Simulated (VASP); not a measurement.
## LaSi2Ir2: cell size and functional

How much does the relaxed cell of LaSi2Ir2 depend on the functional? The starting structure is a computed structure from the Materials Project. The first relaxation on each setting starts from this cell expanded by 3 % in volume.

Calculated with VASP 6.6.1; Kohn-Sham DFT with plane waves and PAW; PBEsol, LDA, PBE, PBEsol + D3(BJ), r2SCAN, r2SCAN + rVV10, vdW-DF-cx and PBE + D3(BJ).

## 1. Set-up

It takes space group I4/mmm (No. 139, tetragonal). Conventional cell: a = 4.130 Å, b = 4.130 Å, c = 10.347 Å, α = 90.00°, β = 90.00°, γ = 90.00°. Nearest to Ir lie 4 Si at 2.41 Å and 4 Ir at 2.92 Å and 4 La at 3.31 Å. La has 10 Si at 3.21 to 3.84 Å and 8 Ir at 3.31 Å nearest. Nearest to Si lie 4 Ir at 2.41 Å and 5 Si at 2.67 to 3.85 Å and 5 La at 3.21 to 3.84 Å. Farther neighbours are not listed.

Coordinates:

```cif
data_structure
_symmetry_space_group_name_H-M 'P 1'
_symmetry_Int_Tables_number 1
_cell_length_a 4.1299
_cell_length_b 4.1299
_cell_length_c 5.9409
_cell_angle_alpha 110.339
_cell_angle_beta 69.661
_cell_angle_gamma 90.000
_cell_volume 88.24
loop_
_atom_site_label
_atom_site_type_symbol
_atom_site_fract_x
_atom_site_fract_y
_atom_site_fract_z
_atom_site_occupancy
Ir1 Ir 0.75000 0.75000 0.50000 1
Ir2 Ir 0.25000 0.25000 0.50000 1
La3 La 0.00000 0.00000 0.00000 1
Si4 Si 0.37096 0.62904 0.25807 1
Si5 Si 0.62904 0.37096 0.74193 1
```

## 2. Relaxation with PBEsol

PBEsol restores the gradient expansion of exchange and is tuned for the cells of solids. This run starts from the cell of an earlier relaxation, which isn't shown; the restart sets up the plane waves anew.

Input file INCAR:

```
SYSTEM = LaSi2Ir2
PREC = Accurate
ENCUT = 450
EDIFF = 1E-06
NELM = 100
ISMEAR = 1
SIGMA = 0.15
LREAL = .FALSE.
ALGO = Normal
GGA = PS
NBANDS = 24
LASPH = .TRUE.
LORBIT = 11
LWAVE = .FALSE.
LCHARG = .FALSE.
KPAR = 8
IBRION = 2
NSW = 50
ISIF = 3
EDIFFG = -0.006
```

Input file POSCAR:

```
LaSi2Ir2
1.0
    0.0000000000     -4.1003947888      0.0000000000
   -4.1003947888      0.0000000000      0.0000000000
    2.0501973944     -2.0501973944     -5.1316792326
Ir La Si
2 1 2
Direct
    0.7500000000      0.7500000000      0.5000000000
    0.2500000000      0.2500000000      0.5000000000
    0.0000000000      0.0000000000      0.0000000000
    0.3734145332      0.6265854668      0.2531709336
    0.6265854668      0.3734145332      0.7468290664
```

Input file KPOINTS:

```
Automatic mesh
0
Gamma
8 8 8
0 0 0
```

The projector-augmented-wave data sets are Ir, La and Si (PBE family, release 64).

Launch:

```sh
mpirun -np 8 vasp_std
```

The program printed:

```text
[banner, memory and clock lines left out]
running    8 mpi-ranks, on    1 nodes
 distrk:  each k-point on    1 cores,    8 groups
 distr:  one band on    1 cores,    1 groups

 POSCAR found type information on POSCAR IrLaSi
 POSCAR found :  3 types and       5 ions
|                                                                             |
|           W    W    AA    RRRRR   N    N  II  N    N   GGGG   !!!           |
|           W    W   A  A   R    R  NN   N  II  NN   N  G    G  !!!           |
|           W    W  A    A  R    R  N N  N  II  N N  N  G       !!!           |
|           W WW W  AAAAAA  RRRRR   N  N N  II  N  N N  G  GGG   !            |
|           WW  WW  A    A  R   R   N   NN  II  N   NN  G    G                |
|           W    W  A    A  R    R  N    N  II  N    N   GGGG   !!!           |
|                                                                             |
|     For optimal performance we recommend to set                             |
|       NCORE = 2 up to number-of-cores-per-socket                            |
|     NCORE specifies how many cores store one orbital (NPAR=cpu/NCORE).      |
|     This setting can greatly improve the performance of VASP for DFT.       |
|     The default, NCORE=1 might be grossly inefficient on modern             |
|     multi-core architectures or massively parallel machines. Do your        |
|     Unfortunately you need to use the default for GW and RPA                |
|     calculations (for HF NCORE is supported but not extensively tested      |
|     yet).                                                                   |
|                                                                             |

|                                                                             |
|               ----> ADVICE to this user running VASP <----                  |
|                                                                             |
|     You enforced a specific xc type in the INCAR file but a different       |
|     [... a line on the potential file left out ...]
|     I HOPE YOU KNOW WHAT YOU ARE DOING!                                     |
|                                                                             |

 LDA part: xc-table for (Slater+PW92), standard interpolation
 POSCAR, INCAR and KPOINTS ok, starting setup
 FFT: planning ... GRIDC
 FFT: planning ... GRID_SOFT
 FFT: planning ... GRID
 WAVECAR not read
 entering main loop
       N       E                     dE             d eps       ncg     rms          rms(c)
DAV:   1     0.268146251365E+03    0.26815E+03   -0.13119E+04  2896   0.179E+03
DAV:   2     0.146254043311E+02   -0.25352E+03   -0.23660E+03  3288   0.343E+02
DAV:   3    -0.379895402116E+02   -0.52615E+02   -0.50957E+02  4504   0.138E+02
DAV:   4    -0.441281851879E+02   -0.61386E+01   -0.57400E+01  5024   0.482E+01
DAV:   5    -0.444626265720E+02   -0.33444E+00   -0.33275E+00  4232   0.107E+01    0.227E+01
DAV:   6    -0.425109209630E+02    0.19517E+01   -0.27996E+01  5176   0.415E+01    0.542E+00
DAV:   7    -0.419646700613E+02    0.54625E+00   -0.50620E+00  4616   0.204E+01    0.455E+00
DAV:   8    -0.418983374849E+02    0.66333E-01   -0.43486E-01  4528   0.451E+00    0.116E+00
DAV:   9    -0.418817862053E+02    0.16551E-01   -0.84484E-02  5024   0.273E+00    0.308E-01
DAV:  10    -0.418810510900E+02    0.73512E-03   -0.62826E-03  4264   0.592E-01    0.140E-01
DAV:  11    -0.418812580929E+02   -0.20700E-03   -0.11390E-03  5296   0.215E-01    0.628E-02
DAV:  12    -0.418813381888E+02   -0.80096E-04   -0.26205E-04  4696   0.856E-02    0.238E-02
DAV:  13    -0.418813580627E+02   -0.19874E-04   -0.83007E-05  5200   0.436E-02    0.151E-02
DAV:  14    -0.418813689560E+02   -0.10893E-04   -0.58423E-05  4496   0.379E-02    0.598E-03
DAV:  15    -0.418813697672E+02   -0.81118E-06   -0.70922E-06  4472   0.177E-02
   1 F= -.41881370E+02 E0= -.41881047E+02  d E =-.418814E+02
 curvature:   0.00 expect dE= 0.000E+00 dE for cont linesearch  0.000E+00
 trial: gam= 0.00000 g(F)=  0.545E-06 g(S)=  0.388E-05 ort = 0.000E+00 (trialstep = 0.100E+01)
 search vector abs. value=  0.442E-05
 reached required accuracy - stopping structural energy minimisation
```

Run time: 17 s. Hardware: 8 MPI ranks of Intel Xeon Platinum 8488C (Sapphire Rapids), shared host; peak memory 2.2 GiB.

Lines that name or quote the potential files are left out of all logs, and their timing lines are given in words.

Parts of OUTCAR (step 2):

```text
ion  position               nearest neighbor table
   1  0.750  0.750  0.500-   4 2.41   5 2.41   4 2.41   5 2.41   2 2.90   2 2.90   2 2.90   2 2.90
                             3 3.28   3 3.28   3 3.28   3 3.28
   2  0.250  0.250  0.500-   4 2.41   5 2.41   4 2.41   5 2.41   1 2.90   1 2.90   1 2.90   1 2.90
                             3 3.28   3 3.28   3 3.28   3 3.28
   3  0.000  0.000  0.000-   5 3.18   5 3.18   4 3.18   4 3.18   5 3.18   5 3.18   4 3.18   4 3.18
                             1 3.28   1 3.28   2 3.28   1 3.28   2 3.28   2 3.28   2 3.28   1 3.28
   4  0.373  0.627  0.253-   2 2.41   1 2.41   2 2.41   1 2.41   5 2.60   3 3.18   3 3.18   3 3.18
                             3 3.18
   5  0.627  0.373  0.747-   2 2.41   1 2.41   2 2.41   1 2.41   4 2.60   3 3.18   3 3.18   3 3.18
                             3 3.18

  LATTYP: Found a body centered tetragonal cell.
 ALAT       =     4.1003947888
 C/A-ratio  =     2.5030171468

 Subroutine GETGRP returns: Found 16 space group operations
 (whereof 16 operations were pure point group operations)

The static configuration has the point symmetry D_4h.

 Found     59 irreducible k-points:

   k-points           NKPTS =     59   k-points in BZ     NKDIM =     59   number of bands    NBANDS=     24

   dimension x,y,z NGX =    28 NGY =   28 NGZ =   42
   dimension x,y,z NGXF=    56 NGYF=   56 NGZF=   84

   ENCUT  =  450.0 eV  33.07 Ry    5.75 a.u.   7.09  7.09 10.19*2*pi/ulx,y,z

   NELECT =      37.0000    total number of electrons

 k-points in reciprocal lattice and weights: Automatic mesh
   0.00000000  0.00000000  0.00000000       0.002
   0.12500000  0.00000000  0.00000000       0.016
   0.25000000  0.00000000  0.00000000       0.016
   0.37500000  0.00000000  0.00000000       0.016
   0.50000000  0.00000000  0.00000000       0.008
   0.12500000  0.12500000  0.00000000       0.008
   0.25000000  0.12500000  0.00000000       0.031
   0.37500000  0.12500000  0.00000000       0.031
   0.50000000  0.12500000  0.00000000       0.031
[...]
-0.12500000  0.12500000  0.37500000       0.008
   0.00000000  0.00000000  0.50000000       0.002

 average (electrostatic) potential at core
       1 -48.5466       2 -48.5466       3 -93.4203       4 -79.3269       5 -79.3269

 E-fermi :   9.8814

 k-point     1 :       0.0000    0.0000    0.0000
  band No.  band energies     occupation
    ...
     15       7.8258      2.00000
     16       8.6500      2.00000
     17       8.6500      2.00000
     18       8.6839      2.00000
     19       9.1014      2.00000
     20      10.4017     -0.00001
     21      11.4483     -0.00000
     22      11.4483     -0.00000
     23      12.5686     -0.00000
     24      12.5793     -0.00000

 k-point     2 :       0.1250    0.0000    0.0000
  band No.  band energies     occupation
    ...
     15       7.9629      2.00000
     16       8.4004      2.00000
     17       8.4903      2.00000
     18       8.5665      2.00000
     19       9.2169      2.00000
     20      10.5642     -0.00000
     21      11.1414     -0.00000
     22      11.4055     -0.00000
     23      12.5909     -0.00000
     24      12.6156     -0.00000

 k-point     3 :       0.2500    0.0000    0.0000
  band No.  band energies     occupation
    ...
     15       7.8213      2.00000
     16       7.9016      2.00000
     17       7.9517      2.00000
     18       8.4752      2.00000
     19       9.5685      2.01197
     20      10.3608     -0.00006
     21      11.3006     -0.00000
     22      11.5541     -0.00000
     23      12.6587     -0.00000
     24      12.6959     -0.00000

  Total        0.0012649      0.0012649     -0.0199707      0.0000000      0.0000000     -0.0000000
  in kB        0.0234887      0.0234887     -0.3708458      0.0000000      0.0000000     -0.0000000
  external PRESSURE =      -0.1079561 kB  Pullay stress =       0.0000000 kB

  energy-cutoff  :      450.00
  volume of cell :       86.28
      direct lattice vectors                 reciprocal lattice vectors
     0.000000000 -4.100394789  0.000000000     0.000000000 -0.243878956  0.097433993
    -4.100394789  0.000000000  0.000000000    -0.243878956  0.000000000 -0.097433993
     2.050197394 -2.050197394 -5.131679233     0.000000000  0.000000000 -0.194867987

 POSITION                                       TOTAL-FORCE (eV/Angst)
 -----------------------------------------------------------------------------------
     -2.05020     -4.10039     -2.56584         0.000000      0.000000      0.000000
      0.00000     -2.05020     -2.56584        -0.000000      0.000000      0.000000
      0.00000      0.00000      0.00000         0.000000     -0.000000      0.000000
     -2.05020     -2.05020     -1.29919        -0.000000      0.000000     -0.002377
      0.00000     -4.10039     -3.83249         0.000000     -0.000000      0.002377
 -----------------------------------------------------------------------------------
    total drift:                                0.000000     -0.000000     -0.000000

  FREE ENERGIE OF THE ION-ELECTRON SYSTEM (eV)
  ---------------------------------------------------
  free  energy   TOTEN  =       -41.8813697672 eV

  energy  without entropy=      -41.8804023686  energy(sigma->0) =      -41.88104730

 reached required accuracy - stopping structural energy minimisation

 total charge
# of ion       s       p       d       f       tot
--------------------------------------------------
    1        0.667   0.707   7.171   0.000   8.544
    2        0.667   0.707   7.171   0.000   8.544
    3        2.039   5.647   0.777   0.153   8.616
    4        0.742   0.900   0.000   0.000   1.641
    5        0.742   0.900   0.000   0.000   1.641
--------------------------------------------------
tot          4.855   8.861  15.118   0.153  28.987

[... 3 further parts left out ...]
```

This run has no spin polarisation. Its electron count is odd, so without a moment it is a metal by construction. The PAW data sets were made with PBE, which is usual practice but a small mismatch for other functionals. The run keeps the 16 symmetry operations of its start, so it cannot find a distortion of lower symmetry.

With PBEsol the relaxed cell holds 17.256 Å³ an atom, -2.22 % against the starting cell, with a = 4.100 Å and c = 10.263 Å.

## 3. Relaxation with LDA

LDA, the lowest rung, knows the local density alone. This run starts from the cell of an earlier relaxation, which isn't shown; the restart sets up the plane waves anew.

Changes to INCAR since step 2:

```diff
@@ -9,3 +9,3 @@
 ALGO = Normal
-GGA = PS
+GGA = CA
 NBANDS = 24
```

Input file POSCAR:

```
LaSi2Ir2
1.0
    0.0000000000     -4.0814009997      0.0000000000
   -4.0814009997      0.0000000000      0.0000000000
    2.0407004998     -2.0407004998     -5.1011168773
Ir La Si
2 1 2
Direct
    0.7500000000      0.7500000000      0.5000000000
    0.2500000000      0.2500000000      0.5000000000
    0.0000000000      0.0000000000      0.0000000000
    0.3734813785      0.6265186215      0.2530372430
    0.6265186215      0.3734813785      0.7469627570
```

KPOINTS is that of step 2.

The projector-augmented-wave data sets are Ir, La and Si (LDA family, release 64).

Launch:

```sh
mpirun -np 8 vasp_std
```

The program printed:

```text
[banner, memory and clock lines left out]
running    8 mpi-ranks, on    1 nodes
[...]
[... a notice as in an earlier step ...]

 LDA part: xc-table for (Slater(with rela. corr.)+CA(PZ))
 , standard interpolation
 POSCAR, INCAR and KPOINTS ok, starting setup
[...]
entering main loop
       N       E                     dE             d eps       ncg     rms          rms(c)
DAV:   1     0.263034953317E+03    0.26303E+03   -0.13118E+04  2888   0.181E+03
DAV:   2     0.123490680924E+02   -0.25069E+03   -0.23314E+03  3256   0.349E+02
DAV:   3    -0.396960932838E+02   -0.52045E+02   -0.50461E+02  4576   0.140E+02
DAV:   4    -0.457197663559E+02   -0.60237E+01   -0.56713E+01  5008   0.477E+01
[...]
DAV:  11    -0.435618478923E+02    0.29593E-04   -0.50510E-04  5328   0.173E-01    0.560E-02
DAV:  12    -0.435618510993E+02   -0.32070E-05   -0.23870E-05  4232   0.319E-02    0.110E-02
DAV:  13    -0.435618502968E+02    0.80249E-06   -0.52324E-06  4168   0.216E-02
   1 F= -.43561850E+02 E0= -.43561468E+02  d E =-.435619E+02
[...]
reached required accuracy - stopping structural energy minimisation
```

Elapsed: 12 s, on 8 MPI ranks; peak memory 2 GiB.

From OUTCAR (step 3):

```text
  Total        0.0036168      0.0036168      0.0078599      0.0000000     -0.0000000      0.0000000
  in kB        0.0681944      0.0681944      0.1481990      0.0000000     -0.0000000      0.0000000
  external PRESSURE =       0.0948626 kB  Pullay stress =       0.0000000 kB

 POSITION                                       TOTAL-FORCE (eV/Angst)
 -----------------------------------------------------------------------------------
     -2.04070     -4.08140     -2.55056         0.000000      0.000000      0.000000
     -0.00000     -2.04070     -2.55056        -0.000000     -0.000000      0.000000
      0.00000      0.00000      0.00000        -0.000000      0.000000      0.000000
     -2.04070     -2.04070     -1.29077         0.000000     -0.000000      0.003699
     -0.00000     -4.08140     -3.81034        -0.000000      0.000000     -0.003699
 -----------------------------------------------------------------------------------
    total drift:                                0.000000     -0.000000     -0.000000

  FREE ENERGIE OF THE ION-ELECTRON SYSTEM (eV)
  ---------------------------------------------------
  free  energy   TOTEN  =       -43.5618502968 eV

  energy  without entropy=      -43.5607039936  energy(sigma->0) =      -43.56146820

[... 2 parts as in an earlier step ...]

[... 2 further parts left out ...]
[key lines of the parts left out:]
E-fermi :  10.0978
```

With LDA the relaxed cell holds 16.995 Å³ an atom, -3.70 % against the starting cell, with a = 4.081 Å and c = 10.202 Å. That is -1.51 % from PBEsol.

## 4. Relaxation with PBE

PBE, the usual starting point, adds the gradient of the density. This run starts from the cell of an earlier relaxation, which isn't shown; the restart sets up the plane waves anew.

Changes to INCAR since step 3:

```diff
@@ -9,3 +9,3 @@
 ALGO = Normal
-GGA = CA
+GGA = PE
 NBANDS = 24
```

Input file POSCAR:

```
LaSi2Ir2
1.0
    0.0000000000     -4.1402283394      0.0000000000
   -4.1402283394      0.0000000000      0.0000000000
    2.0701141697     -2.0701141697     -5.1862136920
Ir La Si
2 1 2
Direct
    0.7500000000      0.7500000000      0.5000000000
    0.2500000000      0.2500000000      0.5000000000
    0.0000000000      0.0000000000      0.0000000000
    0.3726354119      0.6273645881      0.2547291761
    0.6273645881      0.3726354119      0.7452708239
```

KPOINTS is that of step 3.

PAW data sets: Ir, La and Si (PBE family, release 64).

Launch:

```sh
mpirun -np 8 vasp_std
```

The program printed:

```text
[banner, memory and clock lines left out]
running    8 mpi-ranks, on    1 nodes
[...]
[... a notice as in an earlier step ...]

 LDA part: xc-table for (Slater+PW92), standard interpolation
 POSCAR, INCAR and KPOINTS ok, starting setup
[...]
entering main loop
       N       E                     dE             d eps       ncg     rms          rms(c)
DAV:   1     0.271638927507E+03    0.27164E+03   -0.13158E+04  2896   0.178E+03
DAV:   2     0.183076296498E+02   -0.25333E+03   -0.23649E+03  3240   0.342E+02
DAV:   3    -0.345077075536E+02   -0.52815E+02   -0.50879E+02  4456   0.140E+02
DAV:   4    -0.406673313622E+02   -0.61596E+01   -0.58160E+01  5056   0.468E+01
[...]
DAV:  11    -0.386642024812E+02   -0.50827E-04   -0.51357E-04  5240   0.193E-01    0.587E-02
DAV:  12    -0.386642033990E+02   -0.91776E-06   -0.31337E-05  4464   0.496E-02    0.796E-03
DAV:  13    -0.386642025648E+02    0.83421E-06   -0.40233E-06  3776   0.162E-02
   1 F= -.38664203E+02 E0= -.38663872E+02  d E =-.386642E+02
[...]
reached required accuracy - stopping structural energy minimisation
```

Elapsed: 21 s, on 8 MPI ranks; peak memory 2.3 GiB; 2.5 min of CPU time.

OUTCAR, selected parts (step 4):

```text
  Total        0.0097983      0.0097983      0.0012007      0.0000000     -0.0000000      0.0000000
  in kB        0.1765883      0.1765883      0.0216390      0.0000000     -0.0000000      0.0000000
  external PRESSURE =       0.1249385 kB  Pullay stress =       0.0000000 kB

 POSITION                                       TOTAL-FORCE (eV/Angst)
 -----------------------------------------------------------------------------------
     -2.07011     -4.14023     -2.59311         0.000000     -0.000000      0.000000
      0.00000     -2.07011     -2.59311        -0.000000      0.000000     -0.000000
      0.00000      0.00000      0.00000         0.000000     -0.000000      0.000000
     -2.07011     -2.07011     -1.32108         0.000000     -0.000000     -0.002093
      0.00000     -4.14023     -3.86513        -0.000000      0.000000      0.002093
 -----------------------------------------------------------------------------------
    total drift:                               -0.000000     -0.000000     -0.000000

  FREE ENERGIE OF THE ION-ELECTRON SYSTEM (eV)
  ---------------------------------------------------
  free  energy   TOTEN  =       -38.6642025648 eV

  energy  without entropy=      -38.6632099413  energy(sigma->0) =      -38.66387169

[... 2 parts as in an earlier step ...]

[... 2 further parts left out ...]
[key lines of the parts left out:]
E-fermi :   9.6543
```

With PBE the relaxed cell holds 17.780 Å³ an atom, +0.75 % against the starting cell, with a = 4.140 Å and c = 10.372 Å. That is +3.04 % from PBEsol.

(Part 1 of 2 ends here.)

[Lines on the potential files, build, host, timing and source positions are cut from VASP's logs without a mark.]

[Logs are printed without paths, hosts, clocks, repeated set-up lines and the standing remarks that a program may print on its own settings, such as how far it seeks lower states.]

[Hosts, paths, dates, database ids (printed as entryN), source tags and the programs' standing remarks are cut or masked in the printed files.]
